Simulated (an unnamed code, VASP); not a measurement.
# Cross-check of SnS2 between VASP and the unnamed code, part 2 of 2

Aim: how closely do two programs agree when they are given the same cell, functional and k mesh? Of the first pair: The structure shown is the start of the unnamed-code relaxation below; VASP solves that cell, so the two are compared at the walk's first step.

VASP 6.6.1 and the unnamed code.

So far: The starting structure; the unnamed code: relaxation, PBE; VASP: single point, PBE, start cell, pair 1.

### Step 3. VASP: single point, PBE, start cell, pair 1 (continued)

Level of this step: PBE; plane waves and PAW (Sn_d, S) (VASP).

Numbers of over 12 decimals in the logs are rounded to 6 here.

OUTCAR, selected parts (step 3):

```text
ion  position               nearest neighbor table
   1  0.000  0.500  0.317-   3 2.36   3 2.36   2 2.36   2 2.36
   2  0.000  0.000  0.366-   1 2.36   1 2.36
   3  0.500  0.500  0.267-   1 2.36   1 2.36

  LATTYP: Found a simple tetragonal cell.
 ALAT       =     3.6680580000
 C/A-ratio  =     8.0999695207

 Subroutine GETGRP returns: Found  8 space group operations
 (whereof  4 operations were pure point group operations)

The static configuration has the point symmetry C_2v.
 The point group associated with its full space group is D_2d.

 Found     10 irreducible k-points:

   k-points           NKPTS =     10   k-points in BZ     NKDIM =     10   number of bands    NBANDS=     19

   dimension x,y,z NGX =    24 NGY =   24 NGZ =  196
   dimension x,y,z NGXF=    48 NGYF=   48 NGZF=  392

   ENCUT  =  400.0 eV  29.40 Ry    5.42 a.u.   5.98  5.98 48.45*2*pi/ulx,y,z

   NELECT =      26.0000    total number of electrons

 k-points in reciprocal lattice and weights: Automatic mesh
   0.00000000  0.00000000  0.00000000       0.028
   0.16666667  0.00000000  0.00000000       0.111
   0.33333333  0.00000000  0.00000000       0.111
   0.50000000  0.00000000  0.00000000       0.056
   0.16666667  0.16666667  0.00000000       0.111
   0.33333333  0.16666667  0.00000000       0.222
   0.50000000  0.16666667  0.00000000       0.111
   0.33333333  0.33333333  0.00000000       0.111
   0.50000000  0.33333333  0.00000000       0.111
   0.50000000  0.50000000  0.00000000       0.028

 dipolmoment           0.000000      0.000000      0.000001 electrons x Angstroem

 average (electrostatic) potential at core
       1-111.0936       2 -94.9141       3 -94.9141

 E-fermi :  -3.2189

 k-point     1 :       0.0000    0.0000    0.0000
  band No.  band energies     occupation
    ...
      9      -6.7238      2.00000
     10      -6.7238      2.00000
     11      -5.7720      2.00000
     12      -4.4465      2.00000
     13      -4.4465      2.00000
     14      -2.3187      0.00000
     15      -1.6318      0.00000
     16       1.3123      0.00000
     17       1.5282      0.00000
     18       1.8822      0.00000
    ...

 k-point     2 :       0.1667    0.0000    0.0000
  band No.  band energies     occupation
    ...
      9      -7.5596      2.00000
     10      -6.6133      2.00000
     11      -5.8667      2.00000
     12      -4.9919      2.00000
     13      -4.3830      2.00000
     14      -1.9677      0.00000
     15      -0.4856      0.00000
     16       1.0188      0.00000
     17       1.8049      0.00000
     18       2.1546      0.00000
    ...

 k-point     3 :       0.3333    0.0000    0.0000
  band No.  band energies     occupation
    ...
      9      -7.9919      2.00000
     10      -6.4146      2.00000
     11      -6.3772      2.00000
     12      -5.4545      2.00000
     13      -4.2453      2.00000
     14      -1.8495      0.00000
     15       0.4386      0.00000
     16       1.1808      0.00000
     17       1.8053      0.00000
     18       2.5817      0.00000
    ...

  Total        3.1636950      3.1636950      3.6536707      0.0000000      0.0000000      0.0000000
  in kB       12.6798240     12.6798240     14.6436053      0.0000000      0.0000000      0.0000000
  external PRESSURE =      13.3344178 kB  Pullay stress =       0.0000000 kB

  energy-cutoff  :      400.00
  volume of cell :      399.75
      direct lattice vectors                 reciprocal lattice vectors
     3.668058000  0.000000000  0.000000000     0.272623824  0.000000000  0.000000000
     0.000000000  3.668058000  0.000000000     0.000000000  0.272623824  0.000000000
     0.000000000  0.000000000 29.711158000     0.000000000  0.000000000  0.033657389

 POSITION                                       TOTAL-FORCE (eV/Angst)
 -----------------------------------------------------------------------------------
      0.00000      1.83403      9.40499         0.000000      0.000000      0.000000
      0.00000      0.00000     10.88278         0.000000      0.000000      1.245641
      1.83403      1.83403      7.92720         0.000000      0.000000     -1.245641
 -----------------------------------------------------------------------------------
    total drift:                               -0.000000      0.000000     -0.000024

  FREE ENERGIE OF THE ION-ELECTRON SYSTEM (eV)
  ---------------------------------------------------
  free  energy   TOTEN  =       -12.8098411148 eV

  energy  without entropy=      -12.8098411130  energy(sigma->0) =      -12.80984111

 vacuum level on the upper side and lower side of the slab         1.888         1.888

 total charge
# of ion       s       p       d       tot
------------------------------------------
    1        1.059   1.240  10.156  12.456
    2        1.356   2.381   0.000   3.736
    3        1.356   2.381   0.000   3.736
--------------------------------------------------
tot          3.770   6.002  10.156  19.928

[... 3 further parts left out ...]
```

### Step 4. Comparison

Known differences besides the potentials themselves: the unnamed code cuts the interaction across the vacuum, VASP repeats the sheet with a dipole correction (LDIPOL); the cutoff is 420 eV in the unnamed code and 400 eV in VASP. Total energies have different zeros and are not compared.

Forces (eV/Å; atoms numbered as in POSCAR):

| atom | unnamed code x, y, z | VASP x, y, z |
| --- | --- | --- |
| Sn1 | 0.000, 0.000, 0.000 | 0.000, 0.000, 0.000 |
| S2 | 0.000, 0.000, 1.281 | 0.000, 0.000, 1.246 |
| S3 | 0.000, 0.000, -1.281 | 0.000, 0.000, -1.246 |

The forces differ by 17 meV/Å r.m.s., which is 2.8 % of the r.m.s. force of 0.587 eV/Å (both taken over all components). Where the cell holds vacuum, a pressure given here is an average over it and none of the material.

### Step 5. The unnamed code: relaxation, PBE

This run makes the geometry at which the two programs are then compared.

The structure compared here is the end of the unnamed-code relaxation.

This is the run of step 2 again, met here at its other cell.

### Step 6. VASP: single point, PBE, relaxed cell, pair 2

The same cell, functional, mesh and smearing now go to VASP, with its own data sets.

File INCAR:

```
SYSTEM = SnS2
PREC = Accurate
ENCUT = 400
EDIFF = 1E-06
NELM = 120
ISMEAR = -1
SIGMA = 0.05
LREAL = .FALSE.
ALGO = Normal
GGA = PE
NBANDS = 19
LORBIT = 11
LWAVE = .FALSE.
LCHARG = .FALSE.
ISIF = 2
LDIPOL = .TRUE.
IDIPOL = 3
DIPOL = 0.5 0.5 0.317
LVHAR = .TRUE.
LASPH = .TRUE.
GGA_COMPAT = .FALSE.
EFERMI = MIDGAP
NELMDL = -8
```

File POSCAR:

```
SnS2
1.0
    3.7841893878      0.0000000000      0.0000000000
    0.0000000000      3.7841893878      0.0000000000
    0.0000000000      0.0000000000     29.7111584547
Sn S
1 2
Direct
    0.0000000000      0.5000000000      0.3165472590
    0.0000000000      0.0000000000      0.3683326353
    0.5000000000      0.5000000000      0.2647618828
```

File KPOINTS:

```
Automatic mesh
0
Gamma
6 6 1
0 0 0
```

Potentials, in the order of the species: Sn_d and S (PBE family, release 64).

Started as:

```
> mpirun -np 1 vasp_std
```

What it wrote:

```text
[... set-up lines as in an earlier step ...]
 entering main loop
       N       E                     dE             d eps       ncg     rms          rms(c)
DAV:   1     0.168126077229E+03    0.16813E+03   -0.92829E+03   460   0.823E+02
DAV:   2     0.963397664377E+01   -0.15849E+03   -0.15298E+03   502   0.209E+02
DAV:   3    -0.130490649586E+02   -0.22683E+02   -0.22621E+02   474   0.858E+01
DAV:   4    -0.136917584193E+02   -0.64269E+00   -0.64187E+00   480   0.189E+01
[...]
DAV:  23    -0.129744158414E+02   -0.31420E-05   -0.63676E-08   368   0.886E-04    0.455E-04
DAV:  24    -0.129744170499E+02   -0.12085E-05   -0.18020E-08   361   0.527E-04    0.118E-04
DAV:  25    -0.129744174435E+02   -0.39354E-06   -0.17717E-09   348   0.288E-04
   1 F= -.12974417E+02 E0= -.12974417E+02  d E =-.718236E-07
```

OUTCAR, selected parts (step 6):

```text
  Total       -0.0386783     -0.0386783     -0.0794069      0.0000000      0.0000000      0.0000000
  in kB       -0.1456509     -0.1456509     -0.2990222      0.0000000      0.0000000      0.0000000
  external PRESSURE =      -0.1967747 kB  Pullay stress =       0.0000000 kB

 POSITION                                       TOTAL-FORCE (eV/Angst)
 -----------------------------------------------------------------------------------
      0.00000      1.89209      9.40499         0.000000      0.000000      0.000000
      0.00000      0.00000     10.94359         0.000000      0.000000     -0.017390
      1.89209      1.89209      7.86638         0.000000      0.000000      0.017390
 -----------------------------------------------------------------------------------
    total drift:                               -0.000000      0.000000     -0.000091

  FREE ENERGIE OF THE ION-ELECTRON SYSTEM (eV)
  ---------------------------------------------------
  free  energy   TOTEN  =       -12.9744174435 eV

  energy  without entropy=      -12.9744173717  energy(sigma->0) =      -12.97441741

[... 1 part as in an earlier step ...]

[... 2 further parts left out ...]
[key lines of the parts left out:]
E-fermi :  -3.5697
```

### Step 7. Differences

Compared:

| quantity | unnamed code | VASP | difference |
| --- | --- | --- | --- |
| gap on the k mesh (eV) | 1.428 | 1.457 | -0.029 |

The largest component of a force difference here is 21 meV/Å. A gap on the mesh is an upper bound, since the band edges may lie between its points. Where the cell holds vacuum, a pressure given here is an average over it and none of the material.

### Step 8. Results

| Item | Value |
| --- | --- |
| r.m.s. force difference (single point, PBE, start cell, pair 1) | 2.8 % of the r.m.s. force |
| difference in gap on the k mesh (single point, PBE, relaxed cell, pair 2) | -0.029 eV |
| r.m.s. force difference (single point, PBE, relaxed cell, pair 2) | 10.0 meV/Å |

**Reading.** The r.m.s. force difference is 2.8 % of the r.m.s. force (single point, PBE, start cell, pair 1), within the 3 % picked in this series as the mark of a large difference. Such differences can come from data sets, numerical settings and the points named under the comparisons, not from the functional's error against experiment.

[Lines on the potential files, build, host, timing and source positions are cut from VASP's logs without a mark.]

[Logs are printed without paths, hosts, clocks, repeated set-up lines and the standing remarks that a program may print on its own settings, such as how far it seeks lower states.]

[Hosts, paths, dates, database ids (printed as entryN), source tags and the programs' standing remarks are cut or masked in the printed files.]

[VASP runs that did not converge can be left out without a line of their own.]
